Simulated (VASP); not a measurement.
# BePd3 (Cmcm) in VASP: single point with r2SCAN

Aim: the single point of BePd3 with r2SCAN.

All numbers are computed with VASP 6.6.1; they aren't measurements. Logs are shortened: lines on timing, memory, paths and dates and some standing lists are left out, and cuts for length are marked.

### 1 The cell of the first run

Symmetry: Cmcm, No. 63, orthorhombic system. Conventional cell: a = 2.854 Å, b = 9.643 Å, c = 7.632 Å, α = 90.00°, β = 90.00°, γ = 90.00°. Within 3.1 Å of Be (site symmetry m2m) lie 9 Pd at 2.29 to 3.02 Å and 2 Be at 2.85 Å. Pd (site symmetry m2m) has 3 Be at 2.29 to 3.02 Å and 12 Pd at 2.82 to 3.21 Å within 3.3 Å. Pd (site symmetry m) has 3 Be at 2.29 to 2.63 Å and 10 Pd at 2.78 to 2.89 Å within 3.0 Å.

### 2 Single point, r2SCAN

POSCAR reads:

```
BePd3
1.0
    1.4271842300     -4.8214921800      0.0000000000
    1.4271842300      4.8214921800      0.0000000000
    0.0000000000      0.0000000000      7.6324847200
Be Pd
2 6
Direct
    0.2531932800      0.7468067200      0.7500000000
    0.7468067200      0.2531932800      0.2500000000
    0.5668301900      0.4331698100      0.7500000000
    0.4331698100      0.5668301900      0.2500000000
    0.8637553200      0.1362446800      0.9393606700
    0.1362446800      0.8637553200      0.0606393300
    0.1362446800      0.8637553200      0.4393606700
    0.8637553200      0.1362446800      0.5606393300
```

INCAR.step1 reads:

```
PREC     = Accurate       # precision mode
ENCUT    = 520            # plane-wave cutoff, eV
ISMEAR   = 0              # smearing method
SIGMA    = 0.1            # smearing width, eV
LREAL    = False          # projectors in reciprocal space
LASPH    = True           # aspherical terms in the spheres
NELM     = 80             # most SCF steps
NBANDS   = 42             # bands
GGA      = PE             # functional
ALGO     = Normal         # electronic algorithm
EDIFF    = 1E-4           # SCF threshold, eV
LWAVE    = True           # write WAVECAR
LCHARG   = False          # write CHGCAR
```

INCAR.step2 reads:

```
PREC     = Accurate       # precision mode
ENCUT    = 520            # plane-wave cutoff, eV
EDIFF    = 1E-6           # SCF threshold, eV
ISMEAR   = 0              # smearing method
SIGMA    = 0.1            # smearing width, eV
LREAL    = False          # projectors in reciprocal space
LASPH    = True           # aspherical terms in the spheres
NELM     = 80             # most SCF steps
ALGO     = Normal         # electronic algorithm
ISIF     = 2              # what is computed and relaxed
LWAVE    = False          # write WAVECAR
LCHARG   = True           # write CHGCAR
METAGGA  = R2SCAN         # meta-GGA
LMIXTAU  = True         
LELF     = True           # ELF
LVHAR    = True         
NBANDS   = 42             # bands
ISTART   = 1
```

KPOINTS reads:

```
regular mesh
0
Gamma
  6 6 4
```

Potentials or basis: VASP PAW PBE potentials, release 64 (Be, Pd).

Launch:

```sh
cat potpaw_PBE.64/Be/POTCAR potpaw_PBE.64/Pd/POTCAR > POTCAR
cp INCAR.step1 INCAR
mpirun -np 1 vasp_std > vasp.out
cp INCAR.step2 INCAR
mpirun -np 1 vasp_std > vasp.out
```

OUTCAR:

```text
PREC = Accurate
   ENCUT = 520
   EDIFF = 1E-6
   ISMEAR = 0
   LREAL = False
   LASPH = True
   NELM = 80
   ISIF = 2
   METAGGA = R2SCAN
   ISTART = 1

 ion  position               nearest neighbor table
   1  0.253  0.747  0.750-   5 2.29   8 2.29   5 2.29   8 2.29   3 2.29   3 2.29   7 2.63   6 2.63

   2  0.747  0.253  0.250-   6 2.29   7 2.29   6 2.29   7 2.29   4 2.29   4 2.29   8 2.63   5 2.63

   3  0.567  0.433  0.750-   1 2.29   1 2.29   8 2.82   5 2.82   5 2.82   8 2.82   6 2.85   7 2.85
                             7 2.85   6 2.85   8 3.21   5 3.21
   4  0.433  0.567  0.250-   2 2.29   2 2.29   6 2.82   6 2.82   7 2.82   7 2.82   8 2.85   5 2.85
                             5 2.85   8 2.85   7 3.21   6 3.21
   5  0.864  0.136  0.939-   1 2.29   1 2.29   2 2.63   6 2.78   6 2.78   6 2.79   3 2.82   3 2.82
                             4 2.85   4 2.85   8 2.89   3 3.21
   6  0.136  0.864  0.061-   2 2.29   2 2.29   1 2.63   5 2.78   5 2.78   5 2.79   4 2.82   4 2.82
                             3 2.85   3 2.85   7 2.89   4 3.21
   7  0.136  0.864  0.439-   2 2.29   2 2.29   1 2.63   8 2.78   8 2.78   8 2.79   4 2.82   4 2.82
                             3 2.85   3 2.85   6 2.89   4 3.21
   8  0.864  0.136  0.561-   1 2.29   1 2.29   2 2.63   7 2.78   7 2.78   7 2.79   3 2.82   3 2.82
                             4 2.85   4 2.85   5 2.89   3 3.21

  LATTYP: Found a base centered orthorhombic cell.
 ALAT       =     2.8543684600
 B/A-ratio  =     3.3783250113
 C/A-ratio  =     2.6739661774

  Lattice vectors:

 A1 = (   1.4271842300,  -4.8214921800,   0.0000000000)
 A2 = (   1.4271842300,   4.8214921800,   0.0000000000)
 A3 = (   0.0000000000,   0.0000000000,   7.6324847200)

Analysis of symmetry for initial positions (statically):
=====================================================================
 Subroutine PRICEL returns:
 Original cell was already a primitive cell.

 Routine SETGRP: Setting up the symmetry group for a
 base centered orthorhombic supercell.

 Subroutine GETGRP returns: Found  8 space group operations
 (whereof  4 operations were pure point group operations)
 out of a pool of  8 trial point group operations.

The static configuration has the point symmetry C_2h.
 The point group associated with its full space group is D_2h.

Analysis of symmetry for dynamics (positions and initial velocities):
=====================================================================
 Subroutine PRICEL returns:
 Original cell was already a primitive cell.

 Routine SETGRP: Setting up the symmetry group for a
 base centered orthorhombic supercell.

 Subroutine GETGRP returns: Found  8 space group operations
 (whereof  4 operations were pure point group operations)
 out of a pool of  8 trial point group operations.

The dynamic configuration has the point symmetry C_2h.
 The point group associated with its full space group is D_2h.

 Subroutine INISYM returns: Found  8 space group operations
 (whereof  4 operations are pure point group operations),
 and found     1 'primitive' translations

----------------------------------------------------------------------------------------

                                     Primitive cell

  volume of cell :     105.0407

  direct lattice vectors                    reciprocal lattice vectors
     1.427184230 -4.821492180  0.000000000     0.350340194 -0.103702336  0.000000000
     1.427184230  4.821492180  0.000000000     0.350340194  0.103702336  0.000000000
     0.000000000  0.000000000  7.632484720     0.000000000  0.000000000  0.131018932

  length of vectors
     5.028284167  5.028284167  7.632484720     0.365366153  0.365366153  0.131018932

  position of ions in fractional coordinates (direct lattice)
     0.253193280  0.746806720  0.750000000
     0.746806720  0.253193280  0.250000000
     0.566830190  0.433169810  0.750000000
     0.433169810  0.566830190  0.250000000
     0.863755320  0.136244680  0.939360670
     0.136244680  0.863755320  0.060639330
     0.136244680  0.863755320  0.439360670
     0.863755320  0.136244680  0.560639330

  ion indices of the primitive-cell ions
   primitive index   ion index
                 1           1
                 2           2
                 3           3
                 4           4
                 5           5
                 6           6
                 7           7
                 8           8

----------------------------------------------------------------------------------------

 KPOINTS: regular mesh

Automatic generation of k-mesh.
 Grid dimensions read from file:
 generate k-points for:    6    6    4

 Generating k-lattice:

  Cartesian coordinates                     Fractional coordinates (reciprocal lattice)
     0.058390032 -0.017283723  0.000000000     0.166666667 -0.000000000  0.000000000
     0.058390032  0.017283723  0.000000000    -0.000000000  0.166666667  0.000000000
     0.000000000  0.000000000  0.032754733     0.000000000  0.000000000  0.250000000

  Length of vectors
     0.060894359  0.060894359  0.032754733

  Shift w.r.t. Gamma in fractional coordinates (k-lattice)
     0.000000000  0.000000000  0.000000000

 Subroutine IBZKPT returns following result:
 ===========================================

 Found     39 irreducible k-points:

 Following reciprocal coordinates:
            Coordinates               Weight
  0.000000  0.000000  0.000000      1.000000
  0.166667  0.000000  0.000000      4.000000
  0.333333  0.000000  0.000000      4.000000
  0.500000  0.000000  0.000000      2.000000
  0.166667  0.166667  0.000000      2.000000
  0.333333  0.166667  0.000000      4.000000
[... 16 lines left out ...]
  0.333333  0.333333  0.250000      4.000000
  0.500000  0.333333  0.250000      8.000000
 [... further k-points ...]
   k-points           NKPTS =     39   k-points in BZ     NKDIM =     39   number of bands    NBANDS=     42
   number of dos      NEDOS =    301   number of ions     NIONS =      8
   total plane-waves  NPLWV =  96000
   dimension x,y,z NGX =    40 NGY =   40 NGZ =   60
   dimension x,y,z NGXF=    80 NGYF=   80 NGZF=  120
   ions per type =               2   6
   NGX,Y,Z   is equivalent  to a cutoff of  13.22, 13.22, 13.07 a.u.
   NGXF,Y,Z  is equivalent  to a cutoff of  26.45, 26.45, 26.14 a.u.
 SYSTEM =  unknown system
   PREC   = accura    normal or accurate (medium, high low for compatibility)
   ISTART =      1    job   : 0-new  1-cont  2-samecut
   ICHARG =      0    charge: 1-file 2-atom 10-const
   ISPIN  =      1    spin polarized calculation?
   LNONCOLLINEAR =      F non collinear calculations
   LSORBIT =      F    spin-orbit coupling
   LASPH  =      T    aspherical Exc in radial PAW
   ENCUT  =  520.0 eV  38.22 Ry    6.18 a.u.   9.35  9.35 14.19*2*pi/ulx,y,z
   NELM   =     80;   NELMIN=  2; NELMDL=  0     # of ELM steps
   EDIFF  = 0.1E-05   stopping-criterion for ELM
   LREAL  =      F    real-space projection
   EDIFFG = 0.1E-04   stopping-criterion for IOM
   NSW    =      0    number of steps for IOM
   IBRION =     -1    ionic relax: 0-MD 1-quasi-New 2-CG
   NFREE  =      0    steps in history (QN), initial steepest desc. (CG)
   ISIF   =      2    stress and relaxation
   ISYM   =      2    0-nonsym 1-usesym 2-fastsym
   POTIM  = 0.5000    time-step for ionic-motion
   TEBEG  =    0.0;   TEEND  =   0.0 temperature during run
   PSTRESS=    0.0 pullay stress
   NELECT =      64.0000    total number of electrons
   NUPDOWN=      -1.0000    fix difference up-down
   EMIN   =  10.00;   EMAX   =-10.00  energy-range for DOS
   EFERMI =   0.00;   METHOD = LEGACY
   ISMEAR =     0;   SIGMA  =   0.10  broadening in eV -4-tet -1-fermi 0-gaus
   EFERMI_NEDOS =   21; number of points for ismear=-14 and -15
   IALGO  =     38    algorithm
   IMIX   =      4    mixing-type and parameters
     AMIX     =   0.40;   BMIX     =  1.00
     AMIX_MAG =   1.60;   BMIX_MAG =  1.00
  volume/ion in A,a.u.               =      13.13        88.61
  Fermi-wavevector in a.u.,A,eV,Ry     =   1.387871  2.622695 26.207339  1.926185
  Thomas-Fermi vector in A             =   2.512051
   LORBIT       =      0    0 simple, 1 ext, 2 COOP (PROOUT), +10 PAW based schemes
   METAGGA = R2SCAN    functional components
   LHFCALC =     F    Hartree Fock is set to
   AEXX    =    0.0000 exact exchange contribution
   IVDW    =     0    specifies the selected vdW correction
   LEPSILON=     F    determine dielectric tensor
   LRPA    =     F    only Hartree local field effects (RPA)
 non-spin polarized calculation
 Gauss-broadening in eV      SIGMA  =   0.10
  energy-cutoff  :      520.00
  volume of cell :      105.04
 maximum number of plane-waves:      2852
 NGX is ok and might be reduce to    40
   NGX = 19   NGY = 19   NGZ = 29

 number of electron      63.9999998 magnetization

 Free energy of the ion-electron system (eV)
  ---------------------------------------------------
  ext. energy  EPLUGINS =         0.00000000
  ---------------------------------------------------
  free energy    TOTEN  =      -149.55397112 eV

  energy without entropy =     -149.53992853  energy(sigma->0) =     -149.54694982

 E-fermi :   9.0233     XC(G=0): -13.6826

 val. band max:        8.9984660956   @ k =  -0.3333   0.1667   0.0000
 cond. band min:       9.0511797003   @ k =   0.5000   0.1667   0.2500
 fundamental gap:      0.0527136047
 Fermi energy:         9.0233021010

 k-point     1 :       0.0000    0.0000    0.0000
  band No.  band energies     occupation
      1       0.8995      2.00000
      2       2.7511      2.00000
      3       3.6435      2.00000
      4       3.6522      2.00000
      5       4.2670      2.00000
      6       4.6389      2.00000
[... 34 lines left out ...]
     41      17.1776      0.00000
     42      18.8284      0.00000

 k-point     2 :       0.1667    0.0000    0.0000
  band No.  band energies     occupation
      1       1.4783      2.00000
      2       2.9789      2.00000
      3       4.0477      2.00000
      4       4.0688      2.00000
      5       4.6664      2.00000
      6       4.7558      2.00000
[... 34 lines left out ...]
     41      17.1197      0.00000
     42      17.3432      0.00000

 k-point     3 :       0.3333    0.0000    0.0000
  band No.  band energies     occupation
      1       2.7818      2.00000
      2       3.3026      2.00000
      3       3.8917      2.00000
      4       4.2716      2.00000
      5       4.3850      2.00000
      6       4.8299      2.00000
[... 897 lines left out ...]
      4       4.2290      2.00000
      5       4.4054      2.00000
      6       4.5068      2.00000
[... 34 lines left out ...]
     41      18.5989      0.00000
     42      19.2294      0.00000

 k-point    24 :       0.5000    0.3333    0.2500
  band No.  band energies     occupation
      1       2.4535      2.00000
      2       3.0845      2.00000
      3       3.7004      2.00000
      4       4.0829      2.00000
      5       4.1225      2.00000
      6       4.4945      2.00000
[... 34 lines left out ...]
     41      17.8349      0.00000
     42      18.1869      0.00000

 [... further k-points ...]

------------------------ aborting loop because EDIFF is reached ----------------------------------------

  FORCE on cell =-STRESS in cart. coord.  units (eV):
  Direction    XX          YY          ZZ          XY          YZ          ZX
  --------------------------------------------------------------------------------------
  -------------------------------------------------------------------------------------
  Total       -0.0725007     -0.3684800     -0.1612268      0.0000000      0.0000000      0.0000000
  in kB       -1.1058471     -5.6203974     -2.4591810      0.0000000      0.0000000      0.0000000
  external PRESSURE =      -3.0618085 kB  Pullay stress =       0.0000000 kB

 VOLUME and BASIS-vectors are now :
 -----------------------------------------------------------------------------
  energy-cutoff  :      520.00
  volume of cell :      105.04
      direct lattice vectors                 reciprocal lattice vectors
     1.427184230 -4.821492180  0.000000000     0.350340194 -0.103702336  0.000000000
     1.427184230  4.821492180  0.000000000     0.350340194  0.103702336  0.000000000
     0.000000000  0.000000000  7.632484720     0.000000000  0.000000000  0.131018932

 POSITION                                       TOTAL-FORCE (eV/Angst)
 -----------------------------------------------------------------------------------
      1.42718      2.37995      5.72436         0.000000     -0.001006      0.000000
      1.42718     -2.37995      1.90812         0.000000      0.001006     -0.000000
      1.42718     -0.64444      5.72436         0.000000     -0.030133     -0.000000
      1.42718      0.64444      1.90812         0.000000      0.030133      0.000000
      1.42718     -3.50769      7.16966         0.000000      0.017467     -0.018254
      1.42718      3.50769      0.46283         0.000000     -0.017467      0.018254
      1.42718      3.50769      3.35341         0.000000     -0.017467     -0.018254
      1.42718     -3.50769      4.27907         0.000000      0.017467      0.018254
 -----------------------------------------------------------------------------------
    total drift:                               -0.000000      0.000000      0.000000

  FREE ENERGIE OF THE ION-ELECTRON SYSTEM (eV)
  ---------------------------------------------------
  free  energy   TOTEN  =      -149.5539711166 eV

  energy  without entropy=     -149.5399285262  energy(sigma->0) =     -149.54694982
```

Run time: 8.7 min. Hardware: 1 thread of Intel Xeon Platinum 8375C at 2.90GHz (Ice Lake), shared host; peak memory 0.39 GiB.

Results:

```yaml
Free_energy: -149.5540 eV
Pressure: -0.3 GPa
Largest_force: 0.030 eV/Å
Band_gap_on_the_k_mesh: zero (bands 32 and 33 overlap by 1.67 eV)
```

Forces in eV/Å, atoms in the order of the input:
```
Be   0.000 -0.001  0.000
Be   0.000  0.001  0.000
Pd   0.000 -0.030  0.000
Pd   0.000  0.030  0.000
Pd   0.000  0.017 -0.018
Pd   0.000 -0.017  0.018
Pd   0.000 -0.017 -0.018
Pd   0.000  0.017  0.018
```

Levels at points of the mesh, in eV from the Fermi level:
```tsv
k point	band 28	band 29	band 30	band 31	band 32	band 33	band 34	band 35	band 36	band 37
(0.00, 0.00, 0.00)	-0.96	-0.93	-0.73	-0.47	-0.42	-0.41	0.14	2.01	2.68	3.75
(0.50, 0.00, 0.00)	-0.35	-0.28	-0.14	0.84	0.89	1.19	1.70	1.82	4.08	4.26
(0.50, 0.50, 0.00)	-0.90	-0.90	-0.70	-0.60	-0.37	-0.36	-0.30	-0.25	-0.14	5.84
(0.00, 0.00, 0.50)	-1.44	-0.75	-0.75	-0.47	-0.47	0.75	0.75	2.20	2.20	2.83
(0.50, 0.00, 0.50)	-0.56	-0.27	-0.27	0.99	0.99	1.54	1.54	2.80	2.80	4.80
(0.50, 0.50, 0.50)	-1.18	-0.96	-0.96	-0.70	-0.70	-0.34	-0.34	1.03	1.03	4.57
```

Caveat: the k points lie up to 0.38 Å⁻¹ apart, too coarse for converged energies and pressures of a metal; the PAW data sets were made with another functional, which shifts forces and pressure a little.
